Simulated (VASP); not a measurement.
# K3Ag12Se8 (a cell with a defect) in VASP: notebook, part 2 of 3

VASP 6.6.1.

### Step 3. Single point, PBE

The input, INCAR:

```
SYSTEM = K3Ag12Se8
PREC     = Accurate       ! precision mode
ENCUT    = 520            ! plane-wave cutoff, eV
EDIFF    = 1E-7           ! SCF threshold, eV
ISMEAR   = -1             ! smearing method
SIGMA    = 0.1            ! smearing width, eV
LREAL    = Auto         
LASPH    = .TRUE.         ! aspherical terms in the spheres
NELM     = 100            ! most SCF steps
ALGO     = Fast           ! electronic algorithm
ISIF     = 2              ! what is computed and relaxed
LWAVE    = .FALSE.        ! write WAVECAR
LCHARG   = .FALSE.        ! write CHGCAR
GGA      = PE             ! functional
NBANDS   = 120            ! bands
```

The input, KPOINTS:

```
regular mesh
0
G
  2 2 2
  0 0 0
```

The input, POSCAR:

```
K3Ag12Se8
1.0
   -0.0000002600      8.8232620000     -0.0000001300
    8.3573440700     -2.2058152500      0.0000000300
    3.8015500000      0.0000000000     -7.9522570000
Ag K Se
12 3 8
Direct
    0.3527111928      0.3659219711      0.5739149232
    0.1678989465      0.6157362428      0.4224064937
    0.3063954095      0.2000131125      0.3437983664
    0.1909665090      0.7660313082      0.6661740180
    0.0365421906      0.1424023709      0.5809484024
    0.4624749657      0.8819871884      0.4050599680
    0.8393186857      0.3897124500      0.5705557432
    0.6439158908      0.6342392505      0.4136645653
    0.8121160817      0.2314237166      0.3385775763
    0.6904417033      0.7989345635      0.6578348680
    0.5377108163      0.1139326663      0.5881355361
    0.9628846314      0.8509082428      0.4278313566
    0.0672314051      0.2683857144      0.9551533608
    0.5482519201      1.2043589476     -0.0434477954
    0.9343710112      0.7369679926      0.0452363273
    0.2562919285      0.0184942206      0.7686168804
    0.2282642821      0.9645035170      0.2238774475
    0.1143540950      0.4149482331      0.2687766501
    0.3986939428      0.5797920362      0.7136727303
    0.7678230695      0.0356086539      0.7776016169
    0.7495668668      0.9804768793      0.2331553082
    0.6013774317      0.4148686709      0.2799831462
    0.8845328965      0.5808716270      0.7368792159
```

Potentials or basis: VASP PAW PBE potentials, release 64 (Ag, K_sv, Se).

Launch:

```bash
cat potpaw_PBE.64/Ag/POTCAR potpaw_PBE.64/K_sv/POTCAR potpaw_PBE.64/Se/POTCAR > POTCAR
mpirun -np 1 vasp_std > vasp.out
```

OUTCAR:

```text
SYSTEM = K3Ag12Se8
   PREC = Accurate
   ENCUT = 520
   EDIFF = 1E-7
   ISMEAR = -1
   LREAL = Auto
   LASPH = .TRUE.
   NELM = 100
   ISIF = 2
   GGA = PE

 ion  position               nearest neighbor table
   1  0.353  0.366  0.574-  19 2.57  16 2.66   8 2.86   3 2.91   2 2.91   5 2.94  11 3.00  14 3.69

   2  0.168  0.616  0.422-  18 2.57  17 2.69   1 2.91   4 2.92   6 2.95   7 2.98  12 3.06   5 3.58

   3  0.306  0.200  0.344-  17 2.61  22 2.68  18 2.71   1 2.91  11 2.97   5 2.97   6 3.23  12 3.51
                             4 3.51
   4  0.191  0.766  0.666-  16 2.63  19 2.66  23 2.69  12 2.91   2 2.92   6 2.98   3 3.51  11 3.53

   5  0.037  0.142  0.581-  20 2.65  16 2.69  18 2.71   9 2.91   1 2.94   3 2.97   7 3.06  12 3.25
                            10 3.51   2 3.58
   6  0.462  0.882  0.405-  17 2.67  21 2.69  19 2.80   2 2.95   8 2.96   4 2.98  10 2.99  11 3.01
                             3 3.23   9 3.57  14 3.70
   7  0.839  0.390  0.571-  23 2.59  20 2.73   9 2.88   8 2.96   2 2.98  11 3.04   5 3.06  12 3.50

   8  0.644  0.634  0.414-  22 2.57  21 2.64   1 2.86   6 2.96   7 2.96  12 2.99  10 3.01
   9  0.812  0.231  0.339-  21 2.63  18 2.65  22 2.66   7 2.88   5 2.91  11 2.93  10 3.50   6 3.57

  10  0.690  0.799  0.658-  20 2.62  19 2.68  23 2.74  12 2.96   6 2.99   8 3.01  11 3.18   9 3.50
                             5 3.51
  11  0.538  0.114  0.588-  20 2.67  16 2.69  22 2.80   9 2.93   3 2.97   1 3.00   6 3.01   7 3.04
                            10 3.18   4 3.53  14 3.64
  12  0.963  0.851  0.428-  17 2.65  21 2.69  23 2.69   4 2.91  10 2.96   8 2.99   2 3.06   5 3.25
                             7 3.50   3 3.51
  13  0.067  0.268  0.955-
  14  0.548  0.204  0.957-  21 3.27  17 3.28  11 3.64   1 3.69   6 3.70
  15  0.934  0.737  0.045-
  16  0.256  0.018  0.769-   4 2.63   1 2.66   5 2.69  11 2.69
  17  0.228  0.965  0.224-   3 2.61  12 2.65   6 2.67   2 2.69  14 3.28
  18  0.114  0.415  0.269-   2 2.57   9 2.65   3 2.71   5 2.71
  19  0.399  0.580  0.714-   1 2.57   4 2.66  10 2.68   6 2.80
  20  0.768  0.036  0.778-  10 2.62   5 2.65  11 2.67   7 2.73
  21  0.750  0.980  0.233-   9 2.63   8 2.64  12 2.69   6 2.69  14 3.27
  22  0.601  0.415  0.280-   8 2.57   9 2.66   3 2.68  11 2.80
  23  0.885  0.581  0.737-   7 2.59   4 2.69  12 2.69  10 2.74

  LATTYP: Found a triclinic cell.
 ALAT       =     8.8232620000
 B/A-ratio  =     2.8842767567
 C/A-ratio  =     1.2811780405
 COS(alpha) =     0.0050710789
 COS(beta)  =     0.5853987316
 COS(gamma) =     0.7800915760

  Lattice vectors:

 A1 = (   0.0000002600,  -8.8232620000,   0.0000001300)
 A2 = (   0.7542445900, -19.8523392500,  15.9045142900)
 A3 = (  -4.5557938100,  -6.6174467500,  -7.9522569000)

Analysis of symmetry for initial positions (statically):
=====================================================================
 Subroutine PRICEL returns:
 Original cell was already a primitive cell.

 Routine SETGRP: Setting up the symmetry group for a
 triclinic supercell.

 Subroutine GETGRP returns: Found  1 space group operations
 (whereof  1 operations were pure point group operations)
 out of a pool of  2 trial point group operations.

The static configuration has the point symmetry C_1 .

Analysis of symmetry for dynamics (positions and initial velocities):
=====================================================================
 Subroutine PRICEL returns:
 Original cell was already a primitive cell.

 Routine SETGRP: Setting up the symmetry group for a
 triclinic supercell.

 Subroutine GETGRP returns: Found  1 space group operations
 (whereof  1 operations were pure point group operations)
[... 111 lines left out ...]
   total plane-waves  NPLWV = 313600
   dimension x,y,z NGX =    70 NGY =   64 NGZ =   70
   dimension x,y,z NGXF=   140 NGYF=  128 NGZF=  140
   ions per type =              12   3   8
   NGX,Y,Z   is equivalent  to a cutoff of  13.19, 12.31, 13.20 a.u.
   NGXF,Y,Z  is equivalent  to a cutoff of  26.38, 24.62, 26.41 a.u.
 SYSTEM =  K3Ag12Se8
   PREC   = accura    normal or accurate (medium, high low for compatibility)
   ISTART =      0    job   : 0-new  1-cont  2-samecut
   ICHARG =      2    charge: 1-file 2-atom 10-const
   ISPIN  =      1    spin polarized calculation?
   LNONCOLLINEAR =      F non collinear calculations
   LSORBIT =      F    spin-orbit coupling
   LASPH  =      T    aspherical Exc in radial PAW
   ENCUT  =  520.0 eV  38.22 Ry    6.18 a.u.  16.41 16.07 16.39*2*pi/ulx,y,z
   NELM   =    100;   NELMIN=  2; NELMDL= -5     # of ELM steps
   EDIFF  = 0.1E-06   stopping-criterion for ELM
   LREAL  =      T    real-space projection
   EDIFFG = 0.1E-05   stopping-criterion for IOM
   NSW    =      0    number of steps for IOM
   IBRION =     -1    ionic relax: 0-MD 1-quasi-New 2-CG
   NFREE  =      0    steps in history (QN), initial steepest desc. (CG)
   ISIF   =      2    stress and relaxation
   ISYM   =      2    0-nonsym 1-usesym 2-fastsym
   POTIM  = 0.5000    time-step for ionic-motion
   TEBEG  =    0.0;   TEEND  =   0.0 temperature during run
   PSTRESS=    0.0 pullay stress
   NELECT =     207.0000    total number of electrons
   NUPDOWN=      -1.0000    fix difference up-down
   EMIN   =  10.00;   EMAX   =-10.00  energy-range for DOS
   EFERMI =   0.00;   METHOD = LEGACY
   ISMEAR =    -1;   SIGMA  =   0.10  broadening in eV -4-tet -1-fermi 0-gaus
   EFERMI_NEDOS =   21; number of points for ismear=-14 and -15
   IALGO  =     68    algorithm
   IMIX   =      4    mixing-type and parameters
     AMIX     =   0.40;   BMIX     =  1.00
     AMIX_MAG =   1.60;   BMIX_MAG =  1.00
  volume/ion in A,a.u.               =      25.50       172.05
  Fermi-wavevector in a.u.,A,eV,Ry     =   1.157006  2.186425 18.213618  1.338663
  Thomas-Fermi vector in A             =   2.293621
   LORBIT       =      0    0 simple, 1 ext, 2 COOP (PROOUT), +10 PAW based schemes
   GGA     = PE    functional components
   LHFCALC =     F    Hartree Fock is set to
   AEXX    =    0.0000 exact exchange contribution
   IVDW    =     0    specifies the selected vdW correction
   LEPSILON=     F    determine dielectric tensor
   LRPA    =     F    only Hartree local field effects (RPA)
 non-spin polarized calculation
 RMM-DIIS sequential band-by-band and
  energy-cutoff  :      520.00
  volume of cell :      586.39
 maximum number of plane-waves:     15822
 NGX is ok and might be reduce to    70
   NGX = 33   NGY = 33   NGZ = 33

 number of electron     207.0000005 magnetization

 Free energy of the ion-electron system (eV)
  ---------------------------------------------------
  ext. energy  EPLUGINS =         0.00000000
  ---------------------------------------------------
  free energy    TOTEN  =       -71.48171519 eV

  energy without entropy =      -71.31578731  energy(sigma->0) =      -71.39875125

 E-fermi :   3.3402     XC(G=0):  -9.2573

 val. band max:        3.3202141627   @ k =  -0.0000   0.5000   0.0000
 cond. band min:       3.3544836065   @ k =   0.0000   0.0000   0.0000
 fundamental gap:      0.0342694438
 Fermi energy:         3.3401914762

 k-point     1 :       0.0000    0.0000    0.0000
  band No.  band energies     occupation
      1     -26.8402      2.00000
      2     -26.7928      2.00000
      3     -26.7627      2.00000
      4     -10.4377      2.00000
      5     -10.4246      2.00000
      6     -10.3979      2.00000
[... 933 lines left out ...]
    114       7.2384      0.00000
    115       7.3908      0.00000
 [bands above 115 left out]

------------------------ aborting loop because EDIFF is reached ----------------------------------------

  FORCE on cell =-STRESS in cart. coord.  units (eV):
  Direction    XX          YY          ZZ          XY          YZ          ZX
  --------------------------------------------------------------------------------------
  -------------------------------------------------------------------------------------
  Total        1.5205841      0.9324000      3.1922654      0.1946165      0.0758631     -0.0537147
  in kB        4.1546378      2.5475633      8.7221131      0.5317437      0.2072782     -0.1467629
  external PRESSURE =       5.1414381 kB  Pullay stress =       0.0000000 kB

 VOLUME and BASIS-vectors are now :
 -----------------------------------------------------------------------------
  energy-cutoff  :      520.00
  volume of cell :      586.39
      direct lattice vectors                 reciprocal lattice vectors
    -0.000000260  8.823262000 -0.000000130     0.029913807  0.113336769  0.014300196
     8.357344070 -2.205815250  0.000000030     0.119655240  0.000000004  0.057200789
     3.801550000  0.000000000 -7.952257000    -0.000000000 -0.000000002 -0.125750463

 POSITION                                       TOTAL-FORCE (eV/Angst)
 -----------------------------------------------------------------------------------
      5.23990      2.30491     -4.56392        -0.011535     -0.002689      0.021786
      6.75172      0.12322     -3.35908         0.011316      0.004309      0.000498
      2.97854      2.26221     -2.73397        -0.019313     -0.001068     -0.018149
      8.93448     -0.00478     -5.29759         0.051759      0.018953      0.020384
      3.39861      0.00831     -4.61985        -0.016455     -0.012804     -0.020314
      8.91093      2.13504     -3.22114         0.004680      0.031456      0.015653
[... 15 lines left out ...]
      4.53157      4.39099     -2.22650        -0.030047      0.001598     -0.054481
      7.65583      6.52317     -5.85985        -0.023056     -0.023128      0.022217
 -----------------------------------------------------------------------------------
    total drift:                               -0.002018     -0.022817     -0.024341

  FREE ENERGIE OF THE ION-ELECTRON SYSTEM (eV)
  ---------------------------------------------------
  free  energy   TOTEN  =       -71.4817151860 eV

  energy  without entropy=      -71.3157873127  energy(sigma->0) =      -71.39875125
```

It took 17 min on 1 thread of Intel Xeon 6975P-C (Granite Rapids), shared host; peak memory 0.82 GiB.

What came out:

```yaml
Free_energy: -71.4817 eV
Pressure: 0.5 GPa
Largest_force: 0.128 eV/Å
Band_gap_on_the_k_mesh: none (metal or under the smearing width)
```

Forces on the atoms (eV/Å):
```
Ag  -0.012 -0.003  0.022
Ag   0.011  0.004  0.000
Ag  -0.019 -0.001 -0.018
Ag   0.052  0.019  0.020
Ag  -0.016 -0.013 -0.020
Ag   0.005  0.031  0.016
Ag  -0.024  0.001  0.005
Ag  -0.001  0.004 -0.009
Ag  -0.047 -0.018 -0.033
Ag   0.000  0.005  0.011
Ag  -0.011 -0.008 -0.014
Ag   0.010 -0.013  0.025
K    0.005  0.003  0.005
K    0.125 -0.005  0.028
K   -0.018 -0.003 -0.003
Se   0.012  0.019 -0.027
Se  -0.010  0.022  0.024
Se   0.005 -0.012 -0.033
Se   0.017  0.033  0.029
Se   0.000 -0.037  0.002
Se  -0.031 -0.008  0.004
Se  -0.030  0.002 -0.054
Se  -0.023 -0.023  0.022
```

Levels at points of the mesh, in eV from the Fermi level:
| k point | band 100 | band 101 | band 102 | band 103 | band 104 | band 105 | band 106 | band 107 | band 108 | band 109 |
| --- | --- | --- | --- | --- | --- | --- | --- | --- | --- | --- |
| (0.00, 0.00, 0.00) | -0.73 | -0.43 | -0.21 | 0.01 | 0.06 | 0.28 | 1.58 | 1.99 | 2.14 | 2.19 |
| (0.50, 0.00, 0.00) | -0.76 | -0.48 | -0.36 | -0.33 | -0.31 | 1.24 | 1.36 | 2.02 | 2.20 | 2.74 |
| (0.00, 0.50, 0.00) | -0.81 | -0.59 | -0.36 | -0.26 | -0.02 | 1.17 | 1.30 | 2.10 | 2.20 | 2.26 |
| (0.50, 0.50, 0.00) | -0.88 | -0.82 | -0.77 | -0.47 | -0.46 | 1.36 | 1.62 | 1.75 | 1.82 | 2.75 |
| (0.00, 0.00, 0.50) | -0.74 | -0.74 | -0.31 | -0.02 | 0.04 | 1.18 | 1.76 | 1.79 | 1.92 | 2.11 |
| (0.50, 0.00, 0.50) | -0.82 | -0.76 | -0.64 | -0.29 | -0.29 | 1.69 | 1.78 | 2.35 | 2.38 | 2.71 |
| (0.00, 0.50, 0.50) | -0.80 | -0.47 | -0.35 | -0.31 | 0.13 | 1.42 | 1.60 | 1.91 | 1.94 | 2.29 |
| (0.50, 0.50, 0.50) | -0.86 | -0.84 | -0.81 | -0.53 | -0.51 | 1.62 | 1.79 | 2.07 | 2.27 | 2.60 |

Caveat: the k mesh is coarse (spacing up to 0.42 Å⁻¹), so the values aren't converged.

### Step 4. Single point, PBE

The input, INCAR:

```
SYSTEM = K3Ag12Se8
ALGO = Fast
EDIFF = 1E-6
ENCUT = 520
GGA = PE
ISIF = 2
ISMEAR = -1
LASPH = .TRUE.
LCHARG = .FALSE.
LREAL = Auto
LWAVE = .FALSE.
NBANDS = 120
NELM = 60
PREC = Accurate
SIGMA = 0.1
```

The input, KPOINTS:

```
k-points
0
G
  2 2 2
  0 0 0
```

The input, POSCAR:

```
K3Ag12Se8
1.0
   -0.0000002600      8.8232620000     -0.0000001300
    8.3573440700     -2.2058152500      0.0000000300
    3.8015500000      0.0000000000     -7.9522570000
Ag K Se
12 3 8
Direct
    0.3601577482      0.3638106924      0.5868879696
    0.1654157238      0.6060300244      0.4263949212
    0.3168104564      0.2117106868      0.3336633820
    0.1776918184      0.7407621601      0.6740073918
    0.0440213579      0.1650351156      0.5575298936
    0.4544230482      0.8782401942      0.4225167732
    0.8338649659      0.3943626133      0.5724289222
    0.6421419297      0.6373872366      0.4179394524
    0.8219449340      0.2619437426      0.3201781458
    0.6867103332      0.7909883604      0.6630035894
    0.5467516559      0.1271244767      0.5795949418
    0.9576630748      0.8410170419      0.4338849839
    0.0614612087      0.2570955782      0.9563359182
    0.4746306184      0.8846644338      0.0263458493
    0.9390771569      0.7417138827      0.0403562033
    0.2523129841      0.0170687753      0.7462691369
    0.2232290775      0.9618233608      0.2331512928
    0.1261788256      0.4315968154      0.2463479232
    0.3964491774      0.5740802463      0.7274808857
    0.7811542483      0.0423179572      0.7622071193
    0.7450142508      0.9865513117      0.2478027223
    0.6049873533      0.4317532600      0.2722835711
    0.8764199327      0.5735075449      0.7468136283
```

Launch:

```bash
cat potpaw_PBE.64/Ag/POTCAR potpaw_PBE.64/K_sv/POTCAR potpaw_PBE.64/Se/POTCAR > POTCAR
mpirun -np 1 vasp_std > vasp.out
```

Run time: 17 min. Hardware: 1 thread of AMD EPYC 9R45 (Zen 5), shared host; peak memory 0.85 GiB.

Results (log left out):

```yaml
Free_energy: -71.2755 eV
Pressure: 0.9 GPa
Largest_force: 0.239 eV/Å
Band_gap_on_the_k_mesh: none (metal or under the smearing width)
```

Forces on the atoms (eV/Å):
```
Ag  -0.001  0.003  0.004
Ag   0.023  0.005  0.003
Ag   0.013  0.003  0.001
Ag   0.049  0.033  0.023
Ag   0.005  0.014 -0.001
Ag   0.019  0.011  0.010
Ag  -0.007 -0.012  0.002
Ag   0.029  0.001 -0.025
Ag  -0.042 -0.035 -0.010
Ag   0.016  0.004  0.008
Ag   0.012 -0.015 -0.019
Ag   0.012 -0.011  0.022
K    0.009  0.007  0.002
K   -0.231  0.015 -0.059
K    0.003 -0.013  0.004
Se   0.037  0.017  0.021
Se   0.007  0.040  0.003
Se   0.018  0.039  0.001
Se   0.033  0.023  0.034
Se   0.008 -0.041 -0.003
Se   0.006 -0.019 -0.007
Se  -0.015 -0.036 -0.031
Se  -0.002 -0.035  0.018
```

Stress tensor (GPa, compression positive):
```
 0.89  0.11 -0.09
 0.11  0.65  0.06
-0.09  0.06  1.16
```

Levels at points of the mesh, in eV from the Fermi level:
```csv
k point,band 101,band 102,band 103,band 104,band 105,band 106
"(0.00, 0.00, 0.00)",-0.51,-0.26,0.00,0.11,0.31,1.60
"(0.50, 0.00, 0.00)",-0.56,-0.39,-0.32,-0.28,1.35,1.41
"(0.00, 0.50, 0.00)",-0.66,-0.42,-0.31,0.03,1.16,1.41
"(0.50, 0.50, 0.00)",-0.86,-0.78,-0.50,-0.48,1.41,1.61
"(0.00, 0.00, 0.50)",-0.67,-0.26,-0.04,0.02,1.18,1.61
"(0.50, 0.00, 0.50)",-0.72,-0.54,-0.30,-0.29,1.68,1.69
"(0.00, 0.50, 0.50)",-0.51,-0.43,-0.30,0.11,1.43,1.56
"(0.50, 0.50, 0.50)",-0.88,-0.78,-0.60,-0.55,1.52,1.74
```

Caveat: the k mesh is coarse (spacing up to 0.42 Å⁻¹), so the values aren't converged.

[end of part 2 of 3]
